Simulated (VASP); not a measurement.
# YHSe (P-6m2) in VASP: a series of runs

The runs below take YHSe through single point, with r2SCAN.

Everything below comes from runs of VASP 6.6.1. Logs are shortened: lines on timing, memory, paths and dates and some standing lists are left out, and cuts for length are marked.

## (1) The cell of the first run

The structure is hexagonal, space group P-6m2 (No. 187). Conventional cell: a = 4.055 Å, b = 4.055 Å, c = 3.513 Å, α = 90.00°, β = 90.00°, γ = 120.00°. Y (site symmetry -6m2) has 3 H at 2.34 Å and 6 Se at 2.93 Å within 3.1 Å. Within 3.1 Å of H (site symmetry -6m2) lie 3 Y at 2.34 Å and 6 Se at 2.93 Å. Within 4.1 Å of Se (site symmetry -6m2) lie 6 Y at 2.93 Å and 6 H at 2.93 Å and 8 Se at 3.51 to 4.05 Å.

## (2) Single point, r2SCAN

Input file POSCAR:

```
YHSe
1.0
    4.0547451978      0.0000000000      0.0000000000
   -2.0273725989      3.5115123472      0.0000000000
    0.0000000000      0.0000000000      3.5134896277
Y H Se
1 1 1
Direct
    0.0000000000      0.0000000000      0.0000000000
    0.3333333333      0.6666666667      0.0000000000
    0.6666666667      0.3333333333      0.5000000000
```

Input file INCAR.step1:

```
SYSTEM = YHSe
PREC = Accurate
ENCUT = 520
ISMEAR = 0
SIGMA = 0.05
LREAL = .FALSE.
LASPH = .TRUE.
NELM = 80
NBANDS = 16
GGA = PE
ALGO = Normal
EDIFF = 1E-4
LWAVE = .TRUE.
LCHARG = .FALSE.
```

Input file INCAR.step2:

```
SYSTEM = YHSe
PREC = Accurate
ENCUT = 520
EDIFF = 1E-6
ISMEAR = 0
SIGMA = 0.05
LREAL = .FALSE.
LASPH = .TRUE.
NELM = 80
ALGO = Normal
ISIF = 2
LWAVE = .FALSE.
LCHARG = .FALSE.
METAGGA = R2SCAN
LMIXTAU = .TRUE.
NBANDS = 16
ISTART = 1
```

Input file KPOINTS:

```
Automatic mesh
0
G
  9 9 8
  0 0 0
```

Potentials or basis: VASP PAW PBE potentials, release 64 (Y_sv, H, Se).

Launch:

```
$ cat potpaw_PBE.64/Y_sv/POTCAR potpaw_PBE.64/H/POTCAR potpaw_PBE.64/Se/POTCAR > POTCAR
$ cp INCAR.step1 INCAR
$ mpirun -np 1 vasp_std > vasp.out
$ cp INCAR.step2 INCAR
$ mpirun -np 1 vasp_std > vasp.out
```

OUTCAR:

```text
SYSTEM = YHSe
   PREC = Accurate
   ENCUT = 520
   EDIFF = 1E-6
   ISMEAR = 0
   LREAL = .FALSE.
   LASPH = .TRUE.
   NELM = 80
   ISIF = 2
   METAGGA = R2SCAN
   ISTART = 1

 ion  position               nearest neighbor table
   1  0.000  0.000  0.000-   2 2.34   2 2.34   2 2.34   3 2.93   3 2.93   3 2.93   3 2.93   3 2.93
                             3 2.93
   2  0.333  0.667  0.000-   1 2.34   1 2.34   1 2.34
   3  0.667  0.333  0.500-   1 2.93   1 2.93   1 2.93   1 2.93   1 2.93   1 2.93

  LATTYP: Found a hexagonal cell.
 ALAT       =     4.0547451978
 C/A-ratio  =     0.8665130498

  Lattice vectors:

 A1 = (   4.0547451978,   0.0000000000,   0.0000000000)
 A2 = (  -2.0273725989,   3.5115123472,   0.0000000000)
 A3 = (   0.0000000000,   0.0000000000,   3.5134896277)

Analysis of symmetry for initial positions (statically):
=====================================================================
 Subroutine PRICEL returns:
 Original cell was already a primitive cell.

 Routine SETGRP: Setting up the symmetry group for a
 hexagonal supercell.

 Subroutine GETGRP returns: Found 12 space group operations
 (whereof 12 operations were pure point group operations)
 out of a pool of 24 trial point group operations.

The static configuration has the point symmetry D_3h.

Analysis of symmetry for dynamics (positions and initial velocities):
=====================================================================
 Subroutine PRICEL returns:
 Original cell was already a primitive cell.

 Routine SETGRP: Setting up the symmetry group for a
 hexagonal supercell.

 Subroutine GETGRP returns: Found 12 space group operations
 (whereof 12 operations were pure point group operations)
 out of a pool of 24 trial point group operations.

The dynamic configuration has the point symmetry D_3h.

 Subroutine INISYM returns: Found 12 space group operations
 (whereof 12 operations are pure point group operations),
 and found     1 'primitive' translations

----------------------------------------------------------------------------------------

                                     Primitive cell

  volume of cell :      50.0261

[... 87 lines left out ...]
   LASPH  =      T    aspherical Exc in radial PAW
   ENCUT  =  520.0 eV  38.22 Ry    6.18 a.u.   7.54  7.54  6.53*2*pi/ulx,y,z
   NELM   =     80;   NELMIN=  2; NELMDL=  0     # of ELM steps
   EDIFF  = 0.1E-05   stopping-criterion for ELM
   LREAL  =      F    real-space projection
   EDIFFG = 0.1E-04   stopping-criterion for IOM
   NSW    =      0    number of steps for IOM
   IBRION =     -1    ionic relax: 0-MD 1-quasi-New 2-CG
   NFREE  =      0    steps in history (QN), initial steepest desc. (CG)
   ISIF   =      2    stress and relaxation
   ISYM   =      2    0-nonsym 1-usesym 2-fastsym
   POTIM  = 0.5000    time-step for ionic-motion
   TEBEG  =    0.0;   TEEND  =   0.0 temperature during run
   PSTRESS=    0.0 pullay stress
   NELECT =      18.0000    total number of electrons
   NUPDOWN=      -1.0000    fix difference up-down
   EMIN   =  10.00;   EMAX   =-10.00  energy-range for DOS
   EFERMI =   0.00;   METHOD = LEGACY
   ISMEAR =     0;   SIGMA  =   0.05  broadening in eV -4-tet -1-fermi 0-gaus
   EFERMI_NEDOS =   21; number of points for ismear=-14 and -15
   IALGO  =     38    algorithm
   IMIX   =      4    mixing-type and parameters
     AMIX     =   0.40;   BMIX     =  1.00
     AMIX_MAG =   1.60;   BMIX_MAG =  1.00
  volume/ion in A,a.u.               =      16.68       112.53
  Fermi-wavevector in a.u.,A,eV,Ry     =   1.164395  2.200387 18.446980  1.355815
  Thomas-Fermi vector in A             =   2.300933
   LORBIT       =      0    0 simple, 1 ext, 2 COOP (PROOUT), +10 PAW based schemes
   METAGGA = R2SCAN    functional components
   LHFCALC =     F    Hartree Fock is set to
   AEXX    =    0.0000 exact exchange contribution
   IVDW    =     0    specifies the selected vdW correction
   LEPSILON=     F    determine dielectric tensor
   LRPA    =     F    only Hartree local field effects (RPA)
 non-spin polarized calculation
 Gauss-broadening in eV      SIGMA  =   0.05
  energy-cutoff  :      520.00
  volume of cell :       50.03
 maximum number of plane-waves:      1380
 NGX is ok and might be reduce to    30
   NGX = 15   NGY = 15   NGZ = 13

 number of electron      17.9999998 magnetization

 Free energy of the ion-electron system (eV)
  ---------------------------------------------------
  ext. energy  EPLUGINS =         0.00000000
  ---------------------------------------------------
  free energy    TOTEN  =       -42.63137557 eV

  energy without entropy =      -42.63137557  energy(sigma->0) =      -42.63137557

 E-fermi :   4.1343     XC(G=0): -10.7468

 val. band max:        3.9400340586   @ k =   0.0000   0.0000   0.5000
 cond. band min:       4.5746346082   @ k =   0.0000   0.0000   0.0000
 fundamental gap:      0.6346005496
 Fermi energy:         4.1343489072

 k-point     1 :       0.0000    0.0000    0.0000
  band No.  band energies     occupation
      1     -39.8162      2.00000
      2     -19.0662      2.00000
      3     -19.0620      2.00000
      4     -19.0620      2.00000
      5      -9.9586      2.00000
      6       1.0294      2.00000
[... 433 lines left out ...]
      3     -19.1829      2.00000
      4     -19.0995      2.00000
      5      -9.0646      2.00000
      6      -0.8369      2.00000
[... 8 lines left out ...]
     15      12.2668      0.00000
     16      12.8514      0.00000

 [... further k-points ...]

------------------------ aborting loop because EDIFF is reached ----------------------------------------

  FORCE on cell =-STRESS in cart. coord.  units (eV):
  Direction    XX          YY          ZZ          XY          YZ          ZX
  --------------------------------------------------------------------------------------
  -------------------------------------------------------------------------------------
  Total       -2.4201736     -2.4201736      5.3411617      0.0000000     -0.0000000      0.0000000
  in kB      -77.5105223    -77.5105223    171.0605518      0.0000000     -0.0000000      0.0000000
  external PRESSURE =       5.3465024 kB  Pullay stress =       0.0000000 kB

 VOLUME and BASIS-vectors are now :
 -----------------------------------------------------------------------------
  energy-cutoff  :      520.00
  volume of cell :       50.03
      direct lattice vectors                 reciprocal lattice vectors
     4.054745198  0.000000000  0.000000000     0.246624622  0.142388792  0.000000000
    -2.027372599  3.511512347  0.000000000     0.000000000  0.284777583  0.000000000
     0.000000000  0.000000000  3.513489628     0.000000000  0.000000000  0.284617320

 POSITION                                       TOTAL-FORCE (eV/Angst)
 -----------------------------------------------------------------------------------
      0.00000      0.00000      0.00000         0.000000      0.000000      0.000000
     -0.00000      2.34101      0.00000        -0.000000      0.000000      0.000000
      2.02737      1.17050      1.75674        -0.000000      0.000000      0.000000
 -----------------------------------------------------------------------------------
    total drift:                               -0.000000      0.000000      0.000000

  FREE ENERGIE OF THE ION-ELECTRON SYSTEM (eV)
  ---------------------------------------------------
  free  energy   TOTEN  =       -42.6313755701 eV

  energy  without entropy=      -42.6313755701  energy(sigma->0) =      -42.63137557
```

OUTCAR.step1:

```text
SYSTEM = YHSe
   PREC = Accurate
   ENCUT = 520
   ISMEAR = 0
   LREAL = .FALSE.
   LASPH = .TRUE.
   NELM = 80
[... 682 lines left out ...]
      0.00000      0.00000      0.00000        -0.000000      0.000000      0.000000
     -0.00000      2.34101      0.00000        -0.000000      0.000000      0.000000
      2.02737      1.17050      1.75674         0.000000     -0.000000      0.000000
 -----------------------------------------------------------------------------------
    total drift:                               -0.000000      0.000000      0.000000

  FREE ENERGIE OF THE ION-ELECTRON SYSTEM (eV)
  ---------------------------------------------------
  free  energy   TOTEN  =       -17.2958475846 eV

  energy  without entropy=      -17.2958467424  energy(sigma->0) =      -17.29584716
```

OSZICAR.step1:

```text
N       E                     dE             d eps       ncg     rms          rms(c)
DAV:   1     0.594359409348E+02    0.59436E+02   -0.88382E+03  1920   0.106E+03
DAV:   2    -0.152988171129E+02   -0.74735E+02   -0.72007E+02  2584   0.208E+02
DAV:   3    -0.184185398533E+02   -0.31197E+01   -0.31048E+01  2648   0.342E+01
DAV:   4    -0.184993023742E+02   -0.80763E-01   -0.80739E-01  2584   0.528E+00
DAV:   5    -0.185011532554E+02   -0.18509E-02   -0.18508E-02  2504   0.623E-01    0.265E+01
DAV:   6    -0.174170393472E+02    0.10841E+01   -0.16089E+00  2272   0.680E+00    0.198E+01
DAV:   7    -0.173213393050E+02    0.95700E-01   -0.11376E+00  2624   0.555E+00    0.651E+00
DAV:   8    -0.173026372318E+02    0.18702E-01   -0.32280E-01  2112   0.294E+00    0.411E-01
DAV:   9    -0.172960694982E+02    0.65677E-02   -0.34666E-02  2096   0.986E-01    0.269E-01
DAV:  10    -0.172958534321E+02    0.21607E-03   -0.33809E-03  2472   0.340E-01    0.279E-01
DAV:  11    -0.172958475846E+02    0.58476E-05   -0.24844E-04  2312   0.119E-01
   1 F= -.17295848E+02 E0= -.17295847E+02  d E =-.842221E-06
```

Wall time 2.8 min (1 thread of Intel Xeon Platinum 8124M at 3.00GHz (Skylake/Cascade Lake), shared host); peak memory 0.22 GiB.

What came out:

```
Free energy            : -42.6314 eV
Pressure               : 0.5 GPa
Band gap on the k mesh : 0.63 eV (least direct gap 1.42 eV)
```

Levels at points of the mesh, in eV from the valence-band top:
| k point | band 6 | band 7 | band 8 | band 9 | band 10 | band 11 | band 12 | band 13 |
| --- | --- | --- | --- | --- | --- | --- | --- | --- |
| (0.00, 0.00, 0.00) | -2.91 | -2.55 | -2.55 | -0.78 | 0.63 | 4.44 | 4.44 | 4.50 |
| (0.00, 0.00, 0.50) | -6.24 | -2.05 | -2.05 | 0.00 | 2.11 | 2.11 | 3.39 | 3.39 |

Caveat: the stress differs along the axes, from -8 to 17 GPa; semilocal functionals underestimate gaps, and a narrow one can read as zero; the PAW data sets were made with another functional, which shifts forces and pressure a little.

## (3) Single point, r2SCAN

Input file POSCAR:

```
YHSe
1.0
    3.6144547714      0.0000000000      0.0000000000
   -1.8072273857      3.1302096529      0.0000000000
    0.0000000000      0.0000000000      4.4216078506
Y H Se
1 1 1
Direct
    0.0000000000      0.0000000000      0.0000000000
    0.3333333333      0.6666666667      0.0000000000
    0.6666666667      0.3333333333      0.5000000000
```

Input file INCAR.step1:

```
SYSTEM = YHSe
PREC = Accurate ; ENCUT = 520
ISMEAR = 0 ; SIGMA = 0.05
LREAL = .FALSE. ; LASPH = .TRUE.
NELM = 100 ; NBANDS = 16
GGA = PE ; ALGO = Normal
EDIFF = 1E-4 ; LWAVE = .TRUE.
LCHARG = .FALSE.
```

Input file INCAR.step2:

```
SYSTEM = YHSe
PREC = Accurate ; ENCUT = 520
EDIFF = 1E-7 ; ISMEAR = 0
SIGMA = 0.05 ; LREAL = .FALSE.
LASPH = .TRUE. ; NELM = 100
ALGO = Normal ; ISIF = 2
LWAVE = .FALSE. ; LCHARG = .FALSE.
METAGGA = R2SCAN ; LMIXTAU = .TRUE.
NBANDS = 16 ; ISTART = 1
```

KPOINTS is that of step 2.

Potentials or basis: VASP PAW PBE potentials, release 64 (Y_sv, H, Se).

Launch:

```
$ cat potpaw_PBE.64/Y_sv/POTCAR potpaw_PBE.64/H/POTCAR potpaw_PBE.64/Se/POTCAR > POTCAR
$ cp INCAR.step1 INCAR
$ mpirun -np 1 vasp_std > vasp.out
$ cp INCAR.step2 INCAR
$ mpirun -np 1 vasp_std > vasp.out
```

Run time: 3 min. Hardware: 1 thread of Intel Xeon Platinum 8124M at 3.00GHz (Skylake/Cascade Lake), shared host; peak memory 0.23 GiB.

Results (log left out):

* Free energy: -42.4921 eV
* Pressure: 1.2 GPa
* Band gap on the k mesh: 1.67 eV (least direct gap 2.00 eV)

Stress tensor (GPa, compression positive):
```
 11.52   0.00   0.00
  0.00  11.52   0.00
  0.00   0.00 -19.43
```

Levels at points of the mesh, in eV from the valence-band top:
| k point | band 7 | band 8 | band 9 | band 10 | band 11 | band 12 |
| --- | --- | --- | --- | --- | --- | --- |
| (0.00, 0.00, 0.00) | -2.61 | -0.39 | -0.39 | 3.28 | 3.50 | 3.50 |
| (0.00, 0.00, 0.50) | -1.20 | 0.00 | 0.00 | 2.00 | 2.00 | 4.72 |

Caveat: the stress differs along the axes, from -19 to 12 GPa; the PAW data sets were made with another functional, which shifts forces and pressure a little. A k mesh can miss the band edges.

## (4) Single point, r2SCAN

Input file POSCAR:

```
YHSe
1.0
    3.9491830795      0.0000000000      0.0000000000
   -1.9745915397      3.4200928710      0.0000000000
    0.0000000000      0.0000000000      3.7038319772
Y H Se
1 1 1
Direct
    0.0000000000      0.0000000000      0.0000000000
    0.3333333333      0.6666666667      0.0000000000
    0.6666666667      0.3333333333      0.5000000000
```

Input file INCAR.step1:

```
SYSTEM = YHSe
  PREC = Accurate
  ENCUT = 520
  ISMEAR = 0
  SIGMA = 0.05
  LREAL = .False.
  LASPH = .True.
  NELM = 100
  NBANDS = 16
  GGA = PE
  ALGO = Normal
  EDIFF = 1E-4
  LWAVE = .True.
  LCHARG = .False.
```

Input file INCAR.step2:

```
SYSTEM = YHSe
  PREC = Accurate
  ENCUT = 520
  EDIFF = 1E-6
  ISMEAR = 0
  SIGMA = 0.05
  LREAL = .False.
  LASPH = .True.
  NELM = 100
  ALGO = Normal
  ISIF = 2
  LWAVE = .False.
  LCHARG = .False.
  METAGGA = R2SCAN
  LMIXTAU = .True.
  NBANDS = 16
  ISTART = 1
```

Input file KPOINTS:

```
regular mesh
0
Gamma
  9 9 8
  0 0 0
```

Launch:

```
$ cat potpaw_PBE.64/Y_sv/POTCAR potpaw_PBE.64/H/POTCAR potpaw_PBE.64/Se/POTCAR > POTCAR
$ cp INCAR.step1 INCAR
$ mpirun -np 1 vasp_std > vasp.out
$ cp INCAR.step2 INCAR
$ mpirun -np 1 vasp_std > vasp.out
```

Wall time 2.4 min (1 thread of Intel Xeon Platinum 8124M at 3.00GHz (Skylake/Cascade Lake), shared host); peak memory 0.22 GiB.

Results (log left out):

```
Free energy            : -42.9427 eV
Pressure               : 0.1 GPa
Band gap on the k mesh : 1.24 eV (least direct gap 2.16 eV)
```

Stress tensor (GPa, compression positive):
```
-4.26  0.00  0.00
 0.00 -4.26  0.00
 0.00  0.00  8.68
```

Levels at points of the mesh, in eV from the valence-band top:
```csv
k point,band 5,band 6,band 7,band 8,band 9,band 10,band 11,band 12,band 13,band 14
"(0.00, 0.00, 0.00)",-13.77,-3.22,-2.09,-2.09,-1.32,1.24,4.36,4.36,4.44,4.44
"(0.00, 0.00, 0.50)",-12.78,-6.30,-1.67,-1.67,0.00,2.16,2.16,3.78,3.78,5.51
```

Caveat: the stress differs along the axes, from -4 to 9 GPa; the PAW data sets were made with another functional, which shifts forces and pressure a little.

## (5) Summary

```tsv
cell	gap on the mesh (eV)	pressure (GPa)
a = 4.055, b = 4.055, c = 3.513 Å, angles 90.0, 90.0, 120.0°, 3 atoms	0.63	0.5
a = 3.614, b = 3.614, c = 4.422 Å, angles 90.0, 90.0, 120.0°, 3 atoms	1.67	1.2
a = 3.949, b = 3.949, c = 3.704 Å, angles 90.0, 90.0, 120.0°, 3 atoms	1.24	0.1
```

Alike in all rows: task single point; level r2SCAN; potentials or basis VASP PAW PBE potentials, release 64 (Y_sv, H, Se); no spin polarisation; k mesh 9 × 9 × 8; cutoff (eV) 520; smearing gaussian 0.05 eV.

Caveats: the PAW data sets were made with another functional, which shifts forces and pressure a little; the stress differs along the axes, from -8 to 17 GPa (at least some runs); semilocal functionals underestimate gaps, and a narrow one can read as zero (at least some runs); the stress differs along the axes, from -19 to 12 GPa (at least some runs); the stress differs along the axes, from -4 to 9 GPa (at least some runs).

Total energies depend on the potentials used, so only differences within one code and one set of settings carry meaning.
